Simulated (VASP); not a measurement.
# CdAu (P-6m2) in VASP: further runs, part 2 of 2

VASP 6.6.1. The steps go on from the part before.

## 4. Single point, PBEsol

This run uses another cell than the first one, of 17.67 Å³/atom.

INCAR reads:

```
SYSTEM = CdAu
  ALGO = Fast
  EDIFF = 1E-7
  ENCUT = 520
  GGA = PS
  ISIF = 2
  ISMEAR = 0
  LASPH = .True.
  LCHARG = .False.
  LREAL = .False.
  LWAVE = .False.
  NBANDS = 18
  NELM = 80
  PREC = Accurate
  SIGMA = 0.15
```

KPOINTS reads:

```
k-points
0
Gamma
  18 18 10
  0 0 0
```

POSCAR reads:

```
CdAu
1.0
    2.9783000000      0.0000000000      0.0000000000
   -1.4891500000      2.5792834601      0.0000000000
    0.0000000000      0.0000000000      4.6015363125
Cd Au
1 1
Direct
    0.0000000000      0.0000000000      0.0000000000
    0.3333333333      0.6666666667      0.5000000000
```

Potentials or basis: VASP PAW PBE potentials, release 64 (Cd, Au).

The run is started by

```sh
$ cat potpaw_PBE.64/Cd/POTCAR potpaw_PBE.64/Au/POTCAR > POTCAR
$ mpirun -np 1 vasp_std > vasp.out
```

OUTCAR:

```text
SYSTEM = CdAu
   EDIFF = 1E-7
   ENCUT = 520
   GGA = PS
   ISIF = 2
   ISMEAR = 0
   LASPH = .True.
   LREAL = .False.
   NELM = 80
   PREC = Accurate

 ion  position               nearest neighbor table
   1  0.000  0.000  0.000-   2 2.87   2 2.87   2 2.87   2 2.87   2 2.87   2 2.87
   2  0.333  0.667  0.500-   1 2.87   1 2.87   1 2.87   1 2.87   1 2.87   1 2.87

  LATTYP: Found a hexagonal cell.
 ALAT       =     2.9783000000
 C/A-ratio  =     1.5450210901

  Lattice vectors:

 A1 = (   2.9783000000,   0.0000000000,   0.0000000000)
 A2 = (  -1.4891500000,   2.5792834601,   0.0000000000)
 A3 = (   0.0000000000,   0.0000000000,   4.6015363125)

Analysis of symmetry for initial positions (statically):
=====================================================================
 Subroutine PRICEL returns:
 Original cell was already a primitive cell.

 Routine SETGRP: Setting up the symmetry group for a
 hexagonal supercell.

 Subroutine GETGRP returns: Found 12 space group operations
 (whereof 12 operations were pure point group operations)
 out of a pool of 24 trial point group operations.

The static configuration has the point symmetry D_3h.

Analysis of symmetry for dynamics (positions and initial velocities):
=====================================================================
 Subroutine PRICEL returns:
 Original cell was already a primitive cell.

 Routine SETGRP: Setting up the symmetry group for a
 hexagonal supercell.

 Subroutine GETGRP returns: Found 12 space group operations
 (whereof 12 operations were pure point group operations)
 out of a pool of 24 trial point group operations.

The dynamic configuration has the point symmetry D_3h.

 Subroutine INISYM returns: Found 12 space group operations
 (whereof 12 operations are pure point group operations),
 and found     1 'primitive' translations

----------------------------------------------------------------------------------------

[... 112 lines left out ...]
     AMIX_MAG =   1.60;   BMIX_MAG =  1.00
  volume/ion in A,a.u.               =      17.67       119.27
  Fermi-wavevector in a.u.,A,eV,Ry     =   1.418602  2.680770 27.380805  2.012432
  Thomas-Fermi vector in A             =   2.539711
   LORBIT       =      0    0 simple, 1 ext, 2 COOP (PROOUT), +10 PAW based schemes
   GGA     = PS    functional components
   LHFCALC =     F    Hartree Fock is set to
   AEXX    =    0.0000 exact exchange contribution
   IVDW    =     0    specifies the selected vdW correction
   LEPSILON=     F    determine dielectric tensor
   LRPA    =     F    only Hartree local field effects (RPA)
 non-spin polarized calculation
 RMM-DIIS sequential band-by-band and
 Gauss-broadening in eV      SIGMA  =   0.15
  energy-cutoff  :      520.00
  volume of cell :       35.35
 maximum number of plane-waves:      1002
 NGX is ok and might be reduce to    24
   NGX = 11   NGY = 11   NGZ = 17

 number of electron      22.9999995 magnetization

 Free energy of the ion-electron system (eV)
  ---------------------------------------------------
  ext. energy  EPLUGINS =         0.00000000
  ---------------------------------------------------
  free energy    TOTEN  =        -5.33614877 eV

  energy without entropy =       -5.32782534  energy(sigma->0) =       -5.33198705

 E-fermi :   6.5229     XC(G=0): -12.4956

 val. band max:        6.5023199954   @ k =   0.3889   0.2222   0.0000
 cond. band min:       6.5285775897   @ k =   0.3889   0.2222   0.1000
 fundamental gap:      0.0262575943
 Fermi energy:         6.5228892019

 k-point     1 :       0.0000    0.0000    0.0000
  band No.  band energies     occupation
      1      -3.5247      2.00000
      2      -3.2654      2.00000
      3      -2.6603      2.00000
      4      -2.6603      2.00000
      5      -2.0568      2.00000
      6      -2.0568      2.00000
[... 481 lines left out ...]
      5      -1.8240      2.00000
      6       0.4778      2.00000
[... 10 lines left out ...]
     17      16.5149      0.00000
     18      20.0405      0.00000

 [... further k-points ...]

------------------------ aborting loop because EDIFF is reached ----------------------------------------

  FORCE on cell =-STRESS in cart. coord.  units (eV):
  Direction    XX          YY          ZZ          XY          YZ          ZX
  --------------------------------------------------------------------------------------
  -------------------------------------------------------------------------------------
  Total        0.9517911      0.9517911      1.0006348      0.0000000     -0.0000000      0.0000000
  in kB       43.1401687     43.1401687     45.3540245      0.0000000     -0.0000000      0.0000000
  external PRESSURE =      43.8781206 kB  Pullay stress =       0.0000000 kB

 VOLUME and BASIS-vectors are now :
 -----------------------------------------------------------------------------
  energy-cutoff  :      520.00
  volume of cell :       35.35
      direct lattice vectors                 reciprocal lattice vectors
     2.978300000  0.000000000  0.000000000     0.335762012  0.193852288  0.000000000
    -1.489150000  2.579283460  0.000000000     0.000000000  0.387704576  0.000000000
     0.000000000  0.000000000  4.601536313     0.000000000  0.000000000  0.217318724

 POSITION                                       TOTAL-FORCE (eV/Angst)
 -----------------------------------------------------------------------------------
      0.00000      0.00000      0.00000         0.000000     -0.000000      0.000000
     -0.00000      1.71952      2.30077        -0.000000      0.000000      0.000000
 -----------------------------------------------------------------------------------
    total drift:                                0.000000     -0.000000     -0.000000

  FREE ENERGIE OF THE ION-ELECTRON SYSTEM (eV)
  ---------------------------------------------------
  free  energy   TOTEN  =        -5.3361487696 eV

  energy  without entropy=       -5.3278253394  energy(sigma->0) =       -5.33198705
```

OSZICAR:

```text
N       E                     dE             d eps       ncg     rms          rms(c)
DAV:   1     0.153333768817E+03    0.15333E+03   -0.12482E+04  8208   0.126E+03
DAV:   2    -0.262535173304E+01   -0.15596E+03   -0.14959E+03  8312   0.313E+02
DAV:   3    -0.580022491442E+01   -0.31749E+01   -0.31661E+01  9430   0.507E+01
DAV:   4    -0.580991572204E+01   -0.96908E-02   -0.96899E-02  8938   0.254E+00
DAV:   5    -0.580998412519E+01   -0.68403E-04   -0.68403E-04  8868   0.234E-01    0.980E+00
RMM:   6    -0.538382222954E+01    0.42616E+00   -0.85224E-01  8010   0.737E+00    0.628E+00
RMM:   7    -0.534159957877E+01    0.42223E-01   -0.64324E-02  8148   0.206E+00    0.313E+00
RMM:   8    -0.533650599649E+01    0.50936E-02   -0.90807E-03  8516   0.103E+00    0.242E-01
RMM:   9    -0.533617191871E+01    0.33408E-03   -0.11275E-03  8783   0.305E-01    0.103E-01
RMM:  10    -0.533614666850E+01    0.25250E-04   -0.15742E-04  8876   0.986E-02    0.325E-02
RMM:  11    -0.533614869685E+01   -0.20283E-05   -0.19570E-05  9140   0.341E-02    0.894E-03
RMM:  12    -0.533614882797E+01   -0.13112E-06   -0.37204E-06  9015   0.160E-02    0.387E-03
RMM:  13    -0.533614870111E+01    0.12687E-06   -0.83797E-07  8130   0.658E-03    0.334E-03
RMM:  14    -0.533614876962E+01   -0.68510E-07   -0.28938E-07  7017   0.471E-03
   1 F= -.53361488E+01 E0= -.53319871E+01  d E =-.832343E-02
```

stdout:

```text
POSCAR found type information on POSCAR CdAu
 POSCAR found :  2 types and       2 ions
 scaLAPACK will be used
 -----------------------------------------------------------------------------
|                                                                             |
|                                                                             |
|     You enforced a specific xc type in the INCAR file but a different       |
|     I HOPE YOU KNOW WHAT YOU ARE DOING!                                     |
|                                                                             |
 -----------------------------------------------------------------------------

 LDA part: xc-table for (Slater+PW92), standard interpolation
 POSCAR, INCAR and KPOINTS ok, starting setup
 FFT: planning ... GRIDC
 FFT: planning ... GRID_SOFT
 FFT: planning ... GRID
 WAVECAR not read
 entering main loop
```

It took 1.8 min on 1 thread of Intel Xeon 8259CL, shared host; peak memory 0.28 GiB.

What came out:

```yaml
Free_energy: -5.3361 eV
Pressure: 4.4 GPa
Band_gap_on_the_k_mesh: zero (an odd number of electrons rules out a gap without spin polarisation)
```

Stress tensor (GPa, compression positive):
```
4.31 0.00 0.00
0.00 4.31 0.00
0.00 0.00 4.54
```

Caveat: the cell stands under pressure; the PAW data sets were made with another functional, which shifts forces and pressure a little; spin-orbit coupling is left out, which moves the levels of the heavy elements.

## 5. The runs side by side

```tsv
cell	further INCAR settings	gap on the mesh (eV)	pressure (GPa)
a = 2.877, b = 2.877, c = 4.847 Å, angles 90.0, 90.0, 120.0°, 2 atoms	ALGO = Fast; EDIFF = 1e-06; NBANDS = 18	none	6.5
a = 2.928, b = 2.928, c = 4.724 Å, angles 90.0, 90.0, 120.0°, 2 atoms	ALGO = Fast; EDIFF = 1e-06; NBANDS = 18	none	5.0
a = 2.978, b = 2.978, c = 4.602 Å, angles 90.0, 90.0, 120.0°, 2 atoms	ALGO = Fast; EDIFF = 1e-07; NBANDS = 18	none	4.4
```

Alike in all rows: task single point; level PBEsol; potentials or basis VASP PAW PBE potentials, release 64 (Cd, Au); no spin polarisation; k mesh 18 × 18 × 10; cutoff (eV) 520; smearing gaussian 0.15 eV.

Caveats: the PAW data sets were made with another functional, which shifts forces and pressure a little; spin-orbit coupling is left out, which moves the levels of the heavy elements; the cell stands under pressure (at least some runs); the stress differs along the axes, from 2 to 9 GPa (at least some runs).

Total energies depend on the potentials used, so only differences within one code and one set of settings carry meaning.

The gap in the log of VASP goes by the Fermi energy; the results here count the filled bands.